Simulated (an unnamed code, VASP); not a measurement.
# ZrB: VASP beside the unnamed code, part 2 of 2

Wanted: the spread between two codes on one cell, functional and k mesh. The cell is taken from a series of runs on this material, whose earlier steps may have relaxed, scaled, displaced or heated it; both programs get it as it stands.

VASP 6.6.1 and the unnamed code.

So far: Starting point; the unnamed code: zone-centre phonons, PBEsol.

## 3. VASP: zone-centre phonons, PBEsol

Level of this step: PBEsol; plane waves and PAW (Zr_sv, B) (VASP).

The same cell, functional, mesh and smearing now go to VASP, with its own data sets.

Lines of VASP's logs that name or quote its potential files are left out.

INCAR

```
SYSTEM = ZrB
PREC = Accurate
ENCUT = 500
EDIFF = 1E-08
NELM = 120
ISMEAR = 1
SIGMA = 0.2
LREAL = .FALSE.
ALGO = Normal
GGA = PS
NBANDS = 13
LASPH = .TRUE.
LORBIT = 11
LWAVE = .FALSE.
LCHARG = .FALSE.
ISIF = 2
IBRION = 8
GGA_COMPAT = .FALSE.
KPAR = 2
```

POSCAR

```
ZrB
1.0
    0.0000000000      2.4313050170      2.4313050170
    2.4313050170      0.0000000000      2.4313050170
    2.4313050170      2.4313050170      0.0000000000
Zr B
1 1
Direct
    0.0000000000      0.0000000000      0.0000000000
    0.5000000000      0.5000000000      0.5000000000
```

KPOINTS

```
Automatic mesh
0
Gamma
16 16 16
0 0 0
```

Potentials, in the order of the species: Zr_sv and B (PBE family, release 64).

The run is started by

```
$ mpirun -np 2 vasp_std
```

Numbers of over 12 decimals in the logs are rounded to 6 here.

The program printed:

```text
[banner, memory and clock lines left out]
running    2 mpi-ranks, on    1 nodes
 distrk:  each k-point on    1 cores,    2 groups
 distr:  one band on    1 cores,    1 groups

 POSCAR found type information on POSCAR ZrB
 POSCAR found :  2 types and       2 ions
|                                                                             |
|               ----> ADVICE to this user running VASP <----                  |
|                                                                             |
|     You enforced a specific xc type in the INCAR file but a different       |
|     [... a line on the potential file left out ...]
|     I HOPE YOU KNOW WHAT YOU ARE DOING!                                     |
|                                                                             |

 LDA part: xc-table for (Slater+PW92), standard interpolation
 POSCAR, INCAR and KPOINTS ok, starting setup
 FFT: planning ... GRIDC
 FFT: planning ... GRID_SOFT
 FFT: planning ... GRID
 WAVECAR not read
 entering main loop
       N       E                     dE             d eps       ncg     rms          rms(c)
DAV:   1     0.940440510882E+02    0.94044E+02   -0.76624E+03  3770   0.107E+03
DAV:   2    -0.144908688528E+02   -0.10853E+03   -0.10333E+03  4515   0.289E+02
DAV:   3    -0.185799382079E+02   -0.40891E+01   -0.40277E+01  5834   0.483E+01
DAV:   4    -0.186953265547E+02   -0.11539E+00   -0.11525E+00  4473   0.734E+00
DAV:   5    -0.186978577691E+02   -0.25312E-02   -0.25311E-02  5566   0.843E-01    0.183E+01
DAV:   6    -0.169438813849E+02    0.17540E+01   -0.37171E+00  4270   0.149E+01    0.666E+00
DAV:   7    -0.169239284762E+02    0.19953E-01   -0.26872E-01  5669   0.370E+00    0.285E+00
DAV:   8    -0.169206130721E+02    0.33154E-02   -0.23014E-02  4625   0.138E+00    0.230E-01
DAV:   9    -0.169205965350E+02    0.16537E-04   -0.17665E-03  5473   0.280E-01    0.110E-01
DAV:  10    -0.169206663848E+02   -0.69850E-04   -0.20625E-04  4453   0.169E-01    0.686E-03
DAV:  11    -0.169206667545E+02   -0.36975E-06   -0.70677E-06  4791   0.265E-02    0.397E-03
DAV:  12    -0.169206658715E+02    0.88305E-06   -0.66485E-07  4278   0.935E-03    0.103E-03
DAV:  13    -0.169206658482E+02    0.23331E-07   -0.35231E-08  4675   0.178E-03    0.699E-04
DAV:  14    -0.169206658480E+02    0.13779E-09   -0.75562E-10  2190   0.301E-04
   1 F= -.16920666E+02 E0= -.16920968E+02  d E =0.906122E-03
 Linear response reoptimize wavefunctions to high precision
DAV:   1    -0.169206658471E+02    0.93723E-09   -0.23544E-10  2510   0.155E-04
DAV:   2    -0.169206658471E+02   -0.81855E-11   -0.67906E-11  2005   0.679E-05
 Linear response DOF=           2
 Linear response progress:
  Degree of freedom:   1/  2
       N       E                     dE             d eps       ncg     rms          rms(c)
RMM:   1    -0.704875698520E+00   -0.70488E+00    0.30523E+00 10096   0.159E+01
RMM:   2    -0.650858064772E+00    0.54018E-01   -0.19728E-01 14682   0.309E+00    0.201E-01
RMM:   3    -0.652284874339E+00   -0.14268E-02   -0.32305E-02 17324   0.100E+00    0.754E-02
RMM:   4    -0.653934843976E+00   -0.16500E-02   -0.47428E-03 21019   0.366E-01    0.329E-02
RMM:   5    -0.654512276086E+00   -0.57743E-03   -0.10609E-03 20885   0.153E-01    0.200E-02
RMM:   6    -0.654531984972E+00   -0.19709E-04   -0.21678E-04 21360   0.691E-02    0.524E-03
RMM:   7    -0.654511756628E+00    0.20228E-04   -0.67273E-05 22386   0.332E-02    0.276E-03
RMM:   8    -0.654494203344E+00    0.17553E-04   -0.35494E-05 21635   0.184E-02    0.495E-04
RMM:   9    -0.654500447318E+00   -0.62440E-05   -0.24067E-05 22296   0.108E-02    0.288E-04
RMM:  10    -0.654506288138E+00   -0.58408E-05   -0.19026E-05 22667   0.724E-03    0.332E-04
RMM:  11    -0.654507183696E+00   -0.89556E-06   -0.14297E-05 23409   0.539E-03    0.312E-04
RMM:  12    -0.654505793125E+00    0.13906E-05   -0.11847E-05 22499   0.429E-03    0.310E-04
 first order change of Fermi-energy   0.72002E-03
 force on displaced ion       1 direction 1 :  -7.057   0.000   0.000
 Linear response progress:
  Degree of freedom:   2/  2
       N       E                     dE             d eps       ncg     rms          rms(c)
RMM:   1    -0.406288156604E-01   -0.40629E-01   -0.97730E-03 20934   0.101E+00
RMM:   2    -0.396145231351E-01    0.10143E-02   -0.12485E-03 17608   0.187E-01    0.106E-01
RMM:   3    -0.398034707545E-01   -0.18895E-03   -0.58803E-04 16701   0.111E-01    0.483E-02
RMM:   4    -0.402987955990E-01   -0.49532E-03   -0.26578E-04 17027   0.796E-02    0.948E-03
RMM:   5    -0.403374284355E-01   -0.38633E-04   -0.59206E-05 19811   0.297E-02    0.305E-03
RMM:   6    -0.403450937860E-01   -0.76654E-05   -0.85163E-06 20127   0.111E-02    0.824E-04
RMM:   7    -0.403427672086E-01    0.23266E-05   -0.14743E-06 20968   0.429E-03    0.210E-04
RMM:   8    -0.403439456653E-01   -0.11785E-05   -0.61285E-07 21086   0.188E-03    0.110E-04
RMM:   9    -0.403434535239E-01    0.49214E-06   -0.35948E-07 20946   0.844E-04    0.302E-05
RMM:  10    -0.403436421644E-01   -0.18864E-06   -0.42864E-07 21744   0.405E-04    0.995E-06
RMM:  11    -0.403435932100E-01    0.48954E-07   -0.99465E-08 22173   0.190E-04    0.325E-06
RMM:  12    -0.403436032213E-01   -0.10011E-07   -0.11693E-07 21964   0.932E-05    0.215E-06
RMM:  13    -0.403436022616E-01    0.95969E-09   -0.27845E-08 21794   0.468E-05    0.927E-07
 first order change of Fermi-energy  -0.47534E-03
 force on displaced ion       2 direction 1 :  -7.006   0.000   0.000
 Linear response finished
```

Hardware: 2 MPI ranks of Intel Xeon Platinum 8488C (Sapphire Rapids), shared host.

OUTCAR, selected parts (step 3):

```text
ion  position               nearest neighbor table
   1  0.000  0.000  0.000-   2 2.43   2 2.43   2 2.43   2 2.43   2 2.43   2 2.43
   2  0.500  0.500  0.500-   1 2.43   1 2.43   1 2.43   1 2.43   1 2.43   1 2.43

  LATTYP: Found a face centered cubic cell.
 ALAT       =     4.8626100340

 Subroutine GETGRP returns: Found 48 space group operations
 (whereof 48 operations were pure point group operations)

The static configuration has the point symmetry O_h .

 Found    145 irreducible k-points:

   k-points           NKPTS =    145   k-points in BZ     NKDIM =    145   number of bands    NBANDS=     13

   dimension x,y,z NGX =    28 NGY =   28 NGZ =   28
   dimension x,y,z NGXF=    56 NGYF=   56 NGZF=   56

   ENCUT  =  500.0 eV  36.75 Ry    6.06 a.u.   6.27  6.27  6.27*2*pi/ulx,y,z

   NELECT =      15.0000    total number of electrons

 k-points in reciprocal lattice and weights: Automatic mesh
   0.00000000  0.00000000  0.00000000       0.000
   0.06250000  0.00000000  0.00000000       0.002
   0.12500000  0.00000000  0.00000000       0.002
   0.18750000  0.00000000  0.00000000       0.002
   0.25000000  0.00000000  0.00000000       0.002
   0.31250000  0.00000000  0.00000000       0.002
   0.37500000  0.00000000  0.00000000       0.002
   0.43750000  0.00000000  0.00000000       0.002
   0.50000000  0.00000000  0.00000000       0.001
[...]
-0.31250000  0.50000000  0.18750000       0.003
  -0.25000000  0.50000000  0.25000000       0.001

 average (electrostatic) potential at core
       1 -74.2758       2 -23.6136

  Total        0.0338004      0.0338004      0.0338004      0.0000000      0.0000000     -0.0000000
  in kB        1.8840142      1.8840142      1.8840142      0.0000000      0.0000000     -0.0000000
  external PRESSURE =       1.8840142 kB  Pullay stress =       0.0000000 kB

  energy-cutoff  :      500.00
  volume of cell :       28.74
      direct lattice vectors                 reciprocal lattice vectors
     0.000000000  2.431305017  2.431305017    -0.205650873  0.205650873  0.205650873
     2.431305017  0.000000000  2.431305017     0.205650873 -0.205650873  0.205650873
     2.431305017  2.431305017  0.000000000     0.205650873  0.205650873 -0.205650873

 POSITION                                       TOTAL-FORCE (eV/Angst)
 -----------------------------------------------------------------------------------
      0.00000      0.00000      0.00000         0.000000      0.000000     -0.000000
      2.43131      2.43131      2.43131        -0.000000     -0.000000      0.000000
 -----------------------------------------------------------------------------------
    total drift:                               -0.000000      0.000000      0.000000

 Eigenvectors and eigenvalues of the dynamical matrix
 ----------------------------------------------------

   1 f  =   13.315109 THz    83.661296 2PiTHz  444.144222 cm-1    55.066841 meV
             X         Y         Z           dx          dy          dz
      0.000000  0.000000  0.000000    -0.326562    0.000000    0.000000
      2.431305  2.431305  2.431305     0.945176    0.000000    0.000000

   2 f  =   13.315109 THz    83.661296 2PiTHz  444.144222 cm-1    55.066841 meV
             X         Y         Z           dx          dy          dz
      0.000000  0.000000  0.000000     0.000000    0.000000   -0.326562
      2.431305  2.431305  2.431305     0.000000    0.000000    0.945176

   3 f  =   13.315109 THz    83.661296 2PiTHz  444.144222 cm-1    55.066841 meV
             X         Y         Z           dx          dy          dz
      0.000000  0.000000  0.000000    -0.000000    0.326562    0.000000
      2.431305  2.431305  2.431305     0.000000   -0.945176    0.000000

   4 f/i=    0.014883 THz     0.093516 2PiTHz    0.496460 cm-1     0.061553 meV
             X         Y         Z           dx          dy          dz
      0.000000  0.000000  0.000000    -0.000000   -0.945176    0.000000
      2.431305  2.431305  2.431305     0.000000   -0.326562    0.000000

   5 f/i=    0.014883 THz     0.093516 2PiTHz    0.496460 cm-1     0.061553 meV
             X         Y         Z           dx          dy          dz
      0.000000  0.000000  0.000000     0.945176    0.000000    0.000000
      2.431305  2.431305  2.431305     0.326562    0.000000    0.000000

   6 f/i=    0.014883 THz     0.093516 2PiTHz    0.496460 cm-1     0.061553 meV
             X         Y         Z           dx          dy          dz
      0.000000  0.000000  0.000000     0.000000    0.000000    0.945176
      2.431305  2.431305  2.431305     0.000000    0.000000    0.326562

 ELASTIC MODULI CONTR FROM IONIC RELAXATION (kBar)
 Direction    XX          YY          ZZ          XY          YZ          ZX
 --------------------------------------------------------------------------------
 XX           0.0000      0.0000      0.0000      0.0000      0.0000      0.0000
 YY           0.0000      0.0000      0.0000      0.0000      0.0000      0.0000
 ZZ           0.0000      0.0000      0.0000      0.0000      0.0000      0.0000
 XY           0.0000      0.0000      0.0000      0.0000      0.0000      0.0000
 YZ           0.0000      0.0000      0.0000      0.0000      0.0000      0.0000
 ZX           0.0000      0.0000      0.0000      0.0000      0.0000      0.0000
 --------------------------------------------------------------------------------
```

## 4. Comparison

Known differences besides the potentials themselves: VASP's run holds the zone centre alone; the cutoff is 420 eV in the unnamed code and 500 eV in VASP; the unnamed code makes its cores anew for this functional, VASP keeps those of its PBE data sets. Total energies have different zeros and are not compared.

Both answers:

```
                  quantity  unnamed  VASP  difference
optical mode 1 to 3 (cm⁻¹)   442.9  444.1     -0.29 %
```

Modes are paired by rising frequency, not by their patterns, so a pair may set unlike modes beside each other; they are those without the splitting of longitudinal modes.

## 5. What came out

| Item | Value |
| --- | --- |
| r.m.s. difference of the optical zone-centre modes, each program's sorted by frequency (zone-centre phonons, PBEsol) | 1.3 cm⁻¹ |

In words: The r.m.s. difference of the optical zone-centre modes, each program's sorted by frequency is 1.3 cm⁻¹ (zone-centre phonons, PBEsol). Such differences can come from data sets, numerical settings and the points named under the comparisons, not from the functional's error against experiment.

[Lines on the potential files, build, host, timing and source positions are cut from VASP's logs without a mark.]

[Logs are printed without paths, hosts, clocks, repeated set-up lines and the standing remarks that a program may print on its own settings, such as how far it seeks lower states.]

[Hosts, paths, dates, database ids (printed as entryN), source tags and the programs' standing remarks are cut or masked in the printed files.]

[VASP runs that did not converge can be left out without a line of their own.]
